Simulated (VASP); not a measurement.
# BiPO4 (P2_1/m) in VASP: a series of runs, part 3 of 3

VASP 6.6.1. Earlier steps stand in the parts before.

## Step 4: Relaxation of cell and atoms, BLYP+D3(BJ)

This run uses another cell than the first one, of 13.24 Å³/atom, 1.017 times its volume.

Input file INCAR:

```
SYSTEM = BiPO4
PREC = Accurate ; ENCUT = 600
EDIFF = 1E-6 ; ISMEAR = 0
SIGMA = 0.02 ; LREAL = .False.
LASPH = .True. ; NELM = 60
ALGO = Normal ; ISIF = 3
LWAVE = .False. ; LCHARG = .False.
GGA = B5 ; ALDAX = 1.0
AGGAX = 1.0 ; AGGAC = 1.0
ALDAC = 0.0 ; IVDW = 12
VDW_S6 = 1.0 ; VDW_S8 = 2.6996
VDW_A1 = 0.4298 ; VDW_A2 = 4.2359
IBRION = 2 ; NSW = 80
EDIFFG = -0.005
```

Input file KPOINTS:

```
Automatic mesh
0
Gamma
  4 4 4
  0 0 0
```

Input file POSCAR:

```
BiPO4
1.0
    4.7174358500      0.0000000000      0.0000000000
    0.0000000000      7.1670668400      0.0000000000
   -0.4441647008      0.0000000000      4.7006794502
Bi P O
2 2 8
Direct
    0.8663366200      0.2500000000      0.8638199300
    0.1336633800      0.7500000000      0.1361800700
    0.3456510900      0.2500000000      0.3416556400
    0.6543489100      0.7500000000      0.6583443600
    0.1926128000      0.4179364800      0.1884995200
    0.6870052300      0.7500000000      0.3388855600
    0.8073872000      0.9179364800      0.8115004800
    0.8073872000      0.5820635200      0.8115004800
    0.1926128000      0.0820635200      0.1884995200
    0.3129947700      0.2500000000      0.6611144400
    0.6655487200      0.2500000000      0.3091949700
    0.3344512800      0.7500000000      0.6908050300
```

Potentials or basis: VASP PAW PBE potentials, release 64 (Bi_d, P, O).

The run is started by

```sh
$ cat potpaw_PBE.64/Bi_d/POTCAR potpaw_PBE.64/P/POTCAR potpaw_PBE.64/O/POTCAR > POTCAR
$ mpirun -np 1 vasp_std > vasp.out
```

OUTCAR:

```text
SYSTEM = BiPO4
   PREC = Accurate
   ENCUT = 600
   EDIFF = 1E-6
   ISMEAR = 0
   LREAL = .False.
   LASPH = .True.
   NELM = 60
   ISIF = 3
   GGA = B5
   IVDW = 12
   IBRION = 2
   NSW = 80
   EDIFFG = -0.005
 IVDW          = 12

 ion  position               nearest neighbor table
   1  0.866  0.250  0.864-  11 2.39   9 2.39   5 2.39  10 2.39   8 2.41   7 2.41  10 2.69  11 2.70
                             3 3.04   3 3.31
   2  0.134  0.750  0.136-  12 2.39   8 2.39   7 2.39   6 2.39   9 2.41   5 2.41   6 2.69  12 2.70
                             4 3.04   4 3.31
   3  0.346  0.250  0.342-  10 1.53  11 1.53   5 1.55   9 1.55   1 3.04   1 3.31
   4  0.654  0.750  0.658-   6 1.53  12 1.53   8 1.55   7 1.55   2 3.04   2 3.31
   5  0.193  0.418  0.188-   3 1.55   1 2.39   2 2.41
   6  0.687  0.750  0.339-   4 1.53   2 2.39   2 2.69
   7  0.807  0.918  0.812-   4 1.55   2 2.39   1 2.41
   8  0.807  0.582  0.812-   4 1.55   2 2.39   1 2.41
   9  0.193  0.082  0.188-   3 1.55   1 2.39   2 2.41
  10  0.313  0.250  0.661-   3 1.53   1 2.39   1 2.69
  11  0.666  0.250  0.309-   3 1.53   1 2.39   1 2.70
  12  0.334  0.750  0.691-   4 1.53   2 2.39   2 2.70

  LATTYP: Found a simple monoclinic cell.
 ALAT       =     4.7174358500
 B/A-ratio  =     1.5192717120
 C/A-ratio  =     1.0008863740
 COS(beta)  =    -0.0940704585

  Lattice vectors:

 A1 = (   4.7174358500,   0.0000000000,   0.0000000000)
 A2 = (   0.0000000000,   7.1670668400,   0.0000000000)
 A3 = (  -0.4441647008,   0.0000000000,   4.7006794502)

Analysis of symmetry for initial positions (statically):
[... 196 lines left out ...]

  energy without entropy =      -76.81090927  energy(sigma->0) =      -76.81090927

------------------------ aborting loop because EDIFF is reached ----------------------------------------

 Edisp (eV)   -5.22642

 E8    (eV) :    -3.5997
[... 135 lines left out ...]
  FREE ENERGIE OF THE ION-ELECTRON SYSTEM (eV)
  ---------------------------------------------------
  free  energy   TOTEN  =       -82.0908872355 eV

  energy  without entropy=      -82.0908872355  energy(sigma->0) =      -82.09088724

[... ionic steps 4 to 37 ...]

--------------------------------------- Ionic step       38  -------------------------------------------

 number of electron      87.9999997 magnetization

------------------------ aborting loop because EDIFF is reached ----------------------------------------
[... 95 lines left out ...]
--------------------------------------- Ionic step       40  -------------------------------------------

 number of electron      87.9999997 magnetization

 Free energy of the ion-electron system (eV)
  ---------------------------------------------------
  ext. energy  EPLUGINS =         0.00000000
  ---------------------------------------------------
  free energy    TOTEN  =       -76.94049109 eV

  energy without entropy =      -76.94049109  energy(sigma->0) =      -76.94049109

 E-fermi :   4.2020     XC(G=0):  -9.7358

 val. band max:        4.0647964544   @ k =   0.0000   0.5000   0.5000
 cond. band min:       7.8612711543   @ k =   0.0000   0.0000   0.5000
 fundamental gap:      3.7964746999
 Fermi energy:         4.2019524093

 k-point     1 :       0.0000    0.0000    0.0000
  band No.  band energies     occupation
      1     -17.8311      2.00000
      2     -17.7482      2.00000
      3     -17.6934      2.00000
      4     -17.6923      2.00000
      5     -17.6903      2.00000
      6     -17.6891      2.00000
[... 1309 lines left out ...]
     51      12.7526      0.00000
     52      13.3951      0.00000

 [... further k-points ...]

------------------------ aborting loop because EDIFF is reached ----------------------------------------

 Edisp (eV)   -5.17301

 E8    (eV) :    -3.5643
[... 35 lines left out ...]
  FREE ENERGIE OF THE ION-ELECTRON SYSTEM (eV)
  ---------------------------------------------------
  free  energy   TOTEN  =       -82.1135014437 eV

  energy  without entropy=      -82.1135014437  energy(sigma->0) =      -82.11350144

 reached required accuracy - stopping structural energy minimisation
```

OSZICAR:

```text
N       E                     dE             d eps       ncg     rms          rms(c)
DAV:   1     0.121354610763E+04    0.12135E+04   -0.48869E+04  3120   0.210E+03
DAV:   2     0.993396178843E+02   -0.11142E+04   -0.10814E+04  3560   0.560E+02
DAV:   3    -0.814406577675E+02   -0.18078E+03   -0.17736E+03  3468   0.231E+02
[... 296 lines left out ...]
DAV:   5    -0.769402138064E+02    0.28939E-06   -0.10285E-06  1932   0.763E-03
  39 F= -.82113494E+02 E0= -.82113494E+02  d E =-.211777E-04
       N       E                     dE             d eps       ncg     rms          rms(c)
DAV:   1    -0.769404896928E+02   -0.27560E-03   -0.13824E-03  3360   0.199E-01    0.212E-02
DAV:   2    -0.769404920184E+02   -0.23255E-05   -0.51737E-05  3728   0.416E-02    0.749E-03
DAV:   3    -0.769404910872E+02    0.93114E-06   -0.29046E-06  2476   0.128E-02
  40 F= -.82113501E+02 E0= -.82113501E+02  d E =-.717494E-05
```

CONTCAR:

```text
BiPO4
   1.00000000000000
     4.7516193400479718    0.0000000000000000    0.0111210514844331
     0.0000000000000000    7.1526448618491640    0.0000000000000000
    -0.4362847515637245    0.0000000000000000    4.7309406024130105
  Bi              P               O
     2     2     8
Direct
     0.8607828042703035    0.2500000000000000    0.8582606917711650
     0.1392171957296960    0.7500000000000000    0.1417393082288350
     0.3489580316515251    0.2500000000000000    0.3454666081173709
     0.6510419683484749    0.7500000000000000    0.6545333918826293
     0.1970072346986919    0.4199761558004399    0.1939401060018488
     0.6818516722190255    0.7500000000000000    0.3332781253208294
     0.8029927653013083    0.9199761558004401    0.8060598939981513
     0.8029927653013083    0.5800238441995599    0.8060598939981513
     0.1970072346986919    0.0800238441995600    0.1939401060018488
     0.3181483277809742    0.2500000000000000    0.6667218746791709
     0.6700711749564631    0.2500000000000000    0.3132696411288342
     0.3299288250435370    0.7500000000000000    0.6867303588711661

  0.00000000E+00  0.00000000E+00  0.00000000E+00
  0.00000000E+00  0.00000000E+00  0.00000000E+00
  0.00000000E+00  0.00000000E+00  0.00000000E+00
  0.00000000E+00  0.00000000E+00  0.00000000E+00
  0.00000000E+00  0.00000000E+00  0.00000000E+00
  0.00000000E+00  0.00000000E+00  0.00000000E+00
  0.00000000E+00  0.00000000E+00  0.00000000E+00
  0.00000000E+00  0.00000000E+00  0.00000000E+00
  0.00000000E+00  0.00000000E+00  0.00000000E+00
  0.00000000E+00  0.00000000E+00  0.00000000E+00
  0.00000000E+00  0.00000000E+00  0.00000000E+00
  0.00000000E+00  0.00000000E+00  0.00000000E+00
```

It took 48 min on 1 thread of Intel Xeon 6975P-C (Granite Rapids), shared host; peak memory 0.49 GiB.

Results:

| Item | Value |
| --- | --- |
| Free energy | -82.1135 eV |
| Relaxed volume | 13.40 Å³/atom |
| Relaxed cell | a = 4.752 Å, b = 7.153 Å, c = 4.751 Å, α = 90.00°, β = 95.13°, γ = 90.00° |
| Space group after relaxing (to 0.05 Å) | Cmcm (No. 63) |
| Energy gained by relaxing | 6.3 meV/atom |
| Ionic steps | 40 |
| Pressure after relaxing | 0.0 GPa |
| Largest force after relaxing | 0.005 eV/Å |
| Band gap on the k mesh | 3.80 eV, indirect (least direct gap 4.11 eV) |
| Dispersion energy per atom | -0.431 eV |

Forces in eV/Å, atoms in the order of the input:
```
Bi   0.002  0.000  0.003
Bi  -0.002  0.000 -0.003
P    0.001  0.000 -0.005
P   -0.001  0.000  0.005
O    0.000  0.002  0.003
O   -0.001  0.000 -0.003
O    0.000  0.002 -0.003
O    0.000 -0.002 -0.003
O    0.000 -0.002  0.003
O    0.001  0.000  0.003
O   -0.003  0.000  0.000
O    0.003  0.000  0.000
```

The path:
| step | energy change (eV) | largest force (eV/Å) | pressure (GPa) | volume (Å³) |
| --- | --- | --- | --- | --- |
| 1 | 0.0000 | 0.5113 | 4.06 | 158.93 |
| 2 | 0.1483 | 1.3603 | -6.70 | 166.78 |
| 3 | -0.0536 | 0.2595 | 0.03 | 161.51 |
| 4 | -0.0536 | 0.2637 | 0.14 | 161.45 |
| 5 | -0.0671 | 0.1113 | -0.23 | 162.25 |
| 6 | -0.0674 | 0.1183 | -0.29 | 162.36 |
| 7 | -0.0707 | 0.0731 | -0.26 | 162.01 |
| 8 | -0.0717 | 0.2033 | -0.22 | 161.60 |
| 9 | -0.0728 | 0.1065 | -0.13 | 161.39 |
| 10 | -0.0732 | 0.0683 | -0.01 | 161.16 |
| 11 | -0.0732 | 0.0747 | -0.03 | 161.20 |
| 12 | -0.0734 | 0.0504 | 0.00 | 161.20 |
| 13 | -0.0739 | 0.0543 | 0.10 | 161.19 |
| 14 | -0.0739 | 0.0587 | 0.12 | 161.19 |
| 15 | -0.0741 | 0.0492 | 0.05 | 161.24 |
| 16 | -0.0744 | 0.0361 | -0.11 | 161.35 |
| 17 | -0.0745 | 0.0303 | -0.11 | 161.31 |
| 18 | -0.0747 | 0.0835 | -0.10 | 161.22 |
| 19 | -0.0747 | 0.0767 | -0.09 | 161.19 |
| 20 | -0.0749 | 0.0574 | -0.01 | 161.09 |
| 21 | -0.0750 | 0.0288 | 0.10 | 160.89 |
| 22 | -0.0750 | 0.0287 | 0.08 | 160.94 |
| 23 | -0.0751 | 0.0268 | 0.07 | 160.94 |
| 24 | -0.0753 | 0.0315 | 0.04 | 160.94 |
| 25 | -0.0756 | 0.0595 | -0.03 | 160.94 |
| 26 | -0.0757 | 0.0288 | -0.02 | 160.93 |
| 27 | -0.0758 | 0.0301 | -0.02 | 160.92 |
| 28 | -0.0759 | 0.0280 | 0.00 | 160.90 |
| 29 | -0.0760 | 0.0409 | 0.03 | 160.85 |
| 30 | -0.0761 | 0.0187 | -0.02 | 160.86 |
| 31 | -0.0761 | 0.0189 | -0.02 | 160.86 |
| 32 | -0.0761 | 0.0114 | -0.03 | 160.85 |
| 33 | -0.0761 | 0.0188 | -0.04 | 160.83 |
| 34 | -0.0761 | 0.0125 | -0.02 | 160.80 |
| 35 | -0.0761 | 0.0100 | 0.01 | 160.76 |
| 36 | -0.0761 | 0.0074 | 0.03 | 160.76 |
| 37 | -0.0761 | 0.0107 | 0.03 | 160.76 |
| 38 | -0.0761 | 0.0112 | 0.03 | 160.78 |
| 39 | -0.0762 | 0.0115 | 0.00 | 160.82 |
| 40 | -0.0762 | 0.0047 | -0.01 | 160.82 |

Final structure:
```cif
data_structure
_symmetry_space_group_name_H-M 'P 1'
_symmetry_Int_Tables_number 1
_cell_length_a 4.7516
_cell_length_b 7.1526
_cell_length_c 4.7510
_cell_angle_alpha 90.000
_cell_angle_beta 95.135
_cell_angle_gamma 90.000
_cell_volume 160.82
loop_
_atom_site_label
_atom_site_type_symbol
_atom_site_fract_x
_atom_site_fract_y
_atom_site_fract_z
_atom_site_occupancy
Bi1 Bi 0.86078 0.25000 0.85826 1
Bi2 Bi 0.13922 0.75000 0.14174 1
P1 P 0.34896 0.25000 0.34547 1
P2 P 0.65104 0.75000 0.65453 1
O1 O 0.19701 0.41998 0.19394 1
O2 O 0.68185 0.75000 0.33328 1
O3 O 0.80299 0.91998 0.80606 1
O4 O 0.80299 0.58002 0.80606 1
O5 O 0.19701 0.08002 0.19394 1
O6 O 0.31815 0.25000 0.66672 1
O7 O 0.67007 0.25000 0.31327 1
O8 O 0.32993 0.75000 0.68673 1
```

Caveat: the PAW data sets were made with another functional, which shifts forces and pressure a little; spin-orbit coupling is left out, which moves the levels of the heavy elements. BLYP gaps usually lie below the measured ones, often by a third to a half.

## Step 5: Summary

```csv
task,level,cell,cutoff (eV),gap on the mesh (eV),pressure (GPa),largest force (eV/Å)
single point,PBEsol+D3(BJ),"a = 4.693, b = 7.135, c = 4.688 Å, angles 90.0, 95.7, 90.0°, 12 atoms",520,3.79,0.0,0.03
single point,BLYP+D3(BJ),"a = 4.753, b = 7.160, c = 4.751 Å, angles 90.0, 95.2, 90.0°, 12 atoms",520,3.81,0.0,0.04
relaxation of cell and atoms,BLYP+D3(BJ),"relaxed from a = 4.717, b = 7.167, c = 4.722 Å, angles 90.0, 95.4, 90.0°, 12 atoms",600,3.80,0.0,-
```

Alike in all rows: potentials or basis VASP PAW PBE potentials, release 64 (Bi_d, P, O); no spin polarisation; k mesh 4 × 4 × 4; smearing gaussian 0.02 eV.

Caveats: the PAW data sets were made with another functional, which shifts forces and pressure a little; spin-orbit coupling is left out, which moves the levels of the heavy elements.

Total energies depend on the potentials used, so only differences within one code and one set of settings carry meaning.
